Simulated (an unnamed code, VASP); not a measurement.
# CaF2 (Fluorite): VASP beside the unnamed code, part 2 of 2

Aim: how closely do two programs agree when they are given the same cell, functional and k mesh?  The cell is taken from a series of runs on this material, whose earlier steps may have relaxed or scaled it; both programs get it as it stands.

VASP 6.6.1 and the unnamed code.

So far. Step 2 (VASP: single point, LDA): The run ends at a pressure of -1.60 GPa. Step 3 (unnamed code: single point, LDA): The run ends at a pressure of -2.07 GPa.

## Step 6: VASP: single point, r2SCAN

Level of this step: r2SCAN; plane waves and PAW (Ca_sv_GW, F_GW) (VASP).

With cell and atoms fixed, the geometry can't cause a difference; cores, projectors, grids and the points listed under the comparison can. The cell compared in this pair holds 41.13 Å³, against 38.59 Å³ for the pair before.

Contents of INCAR:

```
SYSTEM = CaF2
PREC = Accurate
ENCUT = 790
EDIFF = 1E-06
NELM = 100
ISMEAR = 0
SIGMA = 0.03
LREAL = .FALSE.
ALGO = Normal
METAGGA = R2SCAN
LASPH = .TRUE.
NBANDS = 18
LORBIT = 11
LWAVE = .FALSE.
LCHARG = .FALSE.
KPAR = 2
ISIF = 2
```

Contents of POSCAR:

```
CaF2
1.0
    0.0000000000      2.7397045900      2.7397045900
    2.7397045900      0.0000000000      2.7397045900
    2.7397045900      2.7397045900      0.0000000000
Ca F
1 2
Direct
    0.0000000000      0.0000000000      0.0000000000
    0.7500000000      0.7500000000      0.7500000000
    0.2500000000      0.2500000000      0.2500000000
```

Contents of KPOINTS:

```
Automatic mesh
0
Gamma
8 8 8
0 0 0
```

PAW data sets: Ca_sv_GW and F_GW (PBE family, release 64).

Command:

```bash
> mpirun -np 2 vasp_std
```

Numbers of over 12 decimals in the logs are rounded to 6 here.

What it wrote:

```text
[banner, memory and clock lines left out]
running    2 mpi-ranks, on    1 nodes
[...]
[... a notice as in an earlier step ...]

 LDA part: xc-table for (None), standard interpolation
 POSCAR, INCAR and KPOINTS ok, starting setup
[...]
entering main loop
       N       E                     dE             d eps       ncg     rms          rms(c)
DAV:   1     0.380622313543E+03    0.38062E+03   -0.15893E+04  1044   0.190E+03
DAV:   2    -0.627584904649E+01   -0.38690E+03   -0.37119E+03  1452   0.568E+02
DAV:   3    -0.431971664964E+02   -0.36921E+02   -0.35647E+02  1504   0.201E+02
DAV:   4    -0.441991398812E+02   -0.10020E+01   -0.99886E+00  1664   0.331E+01
[...]
DAV:  15    -0.309387152033E+02    0.13092E-03   -0.70976E-04  1744   0.239E-01    0.141E-02
DAV:  16    -0.309387141833E+02    0.10200E-05   -0.14365E-05  1136   0.382E-02    0.638E-03
DAV:  17    -0.309387143691E+02   -0.18585E-06   -0.31851E-07   714   0.871E-03
   1 F= -.30938714E+02 E0= -.30938714E+02  d E =-.172387E-21
```

Hardware: 2 MPI ranks of Intel Xeon 6975P-C (Granite Rapids), shared host.

OUTCAR, selected parts (step 6):

```text
  Total       -0.6217604     -0.6217604     -0.6217604      0.0000000     -0.0000000      0.0000000
  in kB      -24.2210186    -24.2210186    -24.2210186      0.0000000     -0.0000000      0.0000000
  external PRESSURE =     -24.2210186 kB  Pullay stress =       0.0000000 kB

 POSITION                                       TOTAL-FORCE (eV/Angst)
 -----------------------------------------------------------------------------------
      0.00000      0.00000      0.00000        -0.000000      0.000000     -0.000000
      4.10956      4.10956      4.10956        -0.000000     -0.000000     -0.000000
      1.36985      1.36985      1.36985         0.000000      0.000000      0.000000
 -----------------------------------------------------------------------------------
    total drift:                                0.000000      0.000000      0.000000

  FREE ENERGIE OF THE ION-ELECTRON SYSTEM (eV)
  ---------------------------------------------------
  free  energy   TOTEN  =       -30.9387143691 eV

  energy  without entropy=      -30.9387143691  energy(sigma->0) =      -30.93871437

[... 1 part as in an earlier step ...]

[... 2 further parts left out ...]
[key lines of the parts left out:]
E-fermi :   0.5370
```

The PAW data sets were made with PBE, which is usual practice but a small mismatch for other functionals.

## Step 7: unnamed code: single point, r2SCAN

The same cell, functional, mesh and smearing now go to the unnamed code, which takes its cutoff from its data sets.

The cell is taken from a series of runs on this material, whose earlier steps may have relaxed or scaled it; both programs get it as it stands.

Contents of input.yaml:

```yaml
crystal:
  lattice:
    - [0.0, 2.73970459, 2.73970459]
    - [2.73970459, 0.0, 2.73970459]
    - [2.73970459, 2.73970459, 0.0]
  atoms:
    - { symbol: Ca, position: [0.0, 0.0, 0.0] }
    - { symbol: F, position: [0.75, 0.75, 0.75] }
    - { symbol: F, position: [0.25, 0.25, 0.25] }
hamiltonian:
  xc: r2scan
  pseudopotentials: { kind: paw }
kpoints:
  mp_grid: { grid: [8, 8, 8] }
scf:
  occupations: { method: gaussian, width: 0.03 }
  n_extra_bands: 4
output:
  forces: true
  stress: true
  eigenvalues: true
  write_density: true
  write_potential: true
  elf: true
  volumetric_format: npy
```

Command:

```bash
> dft run input.yaml --threads 2 --pin off --max-ram 4608MiB --backend cpu --events-out ev --progress --plain --runs-dir out
```

What it wrote:

```text
[...]
Crystal: 3 atoms, lattice volume = 41.128 Å³
Basis set: ecut = 500 eV, 1037 PW (Γ), exchange–correlation on 120×120×120 points (64 copies of the dense FFT grid, shifted against one another)
Bands: 16, of which v1, the nominal top of the filled ones, is band 12 counted from 1 (11 counted from 0)
Symmetry: 48 space group operations
[...]
k-points: 29 of 512
[...]
--- Band table (eV; the first three rows and the last of 29) ---
  k-point 0: bands = [... 8 lower, 0.5903, 2.3984, 2.3984, 2.3984, 10.5554, 12.6089, 12.6089, 14.7423]
  k-point 1: bands = [... 8 lower, 0.7124, 2.2266, 2.3292, 2.3292, 10.9483, 12.6361, 12.6361, 14.5933]
  k-point 2: bands = [... 8 lower, 1.0011, 1.8622, 2.1514, 2.1514, 11.8475, 12.7019, 12.7019, 14.3435]
  k-point 28: bands = [... 8 lower, 1.6254, 1.6254, 2.3939, 2.5636, 11.7072, 13.1626, 13.4554, 13.4554]
[key lines of the parts left out:]
SCF converged after 6 iterations
Free energy (F): -3448.114288 eV
Fermi energy:    6.605490 eV
P = ⅓ Tr σ = -1.8828 GPa (-18.828 kbar)
```

The job ended after 1.9 s (2 threads of Arm Neoverse V2, shared host; peak memory 0.41 GiB).

The run ends at a pressure of -1.88 GPa.

## Step 8: Differences

What differs besides the data sets and the points named for the pairs above, as far as they apply: VASP keeps PBE cores, the unnamed code makes them for the functional; the cutoff is 500 eV in the unnamed code and 790 eV in VASP. Total energies have different zeros and are not compared.

Compared:

| quantity | unnamed code | VASP | difference |
| --- | --- | --- | --- |
| pressure (GPa) | -1.88 | -2.42 | +0.54 |
| gap on the k mesh (eV) | 7.900 | 7.897 | +0.003 |

The unnamed code's pressure holds a Pulay correction of 0.11 GPa; VASP's holds none.

## Step 9: Looking for the cause

How far does this hang on the set-up? Further runs change one program's set-up at a time, as the table lists.

| run | difference in gap on the k mesh (eV) |
| --- | --- |
| as above | 0.0027 |
| VASP with the data sets Ca_sv and F_h and a cutoff of 1240 eV | 8.2e-4 |

## Step 10: Results

| Property | Result |
| --- | --- |
| difference in gap on the k mesh (single point, LDA) | 0.017 eV |
| difference in gap on the k mesh (single point, r2SCAN) | 0.0027 eV |
| difference in pressure (single point, r2SCAN) | 0.54 GPa |

What this shows: The difference in pressure is 0.54 GPa (single point, r2SCAN), within the 1 GPa picked in this series as the mark of a large difference. For single point, LDA: no further run halves the difference in gap on the k mesh. For single point, r2SCAN: with VASP with the data sets Ca_sv and F_h and a cutoff of 1240 eV the difference in gap on the k mesh shrinks in size, from 0.0027 to 8.2e-4 eV. Differences of this kind measure data sets and numerical settings, not the functional's error against experiment.

[Lines on the potential files, build, host, timing and source positions are cut from VASP's logs without a mark.]

[Logs are printed without paths, hosts, clocks, repeated set-up lines and the standing remarks that a program may print on its own settings, such as how far it seeks lower states.]

[Hosts, paths, dates, database ids (printed as entryN), source tags and the programs' standing remarks are cut or masked in the printed files.]
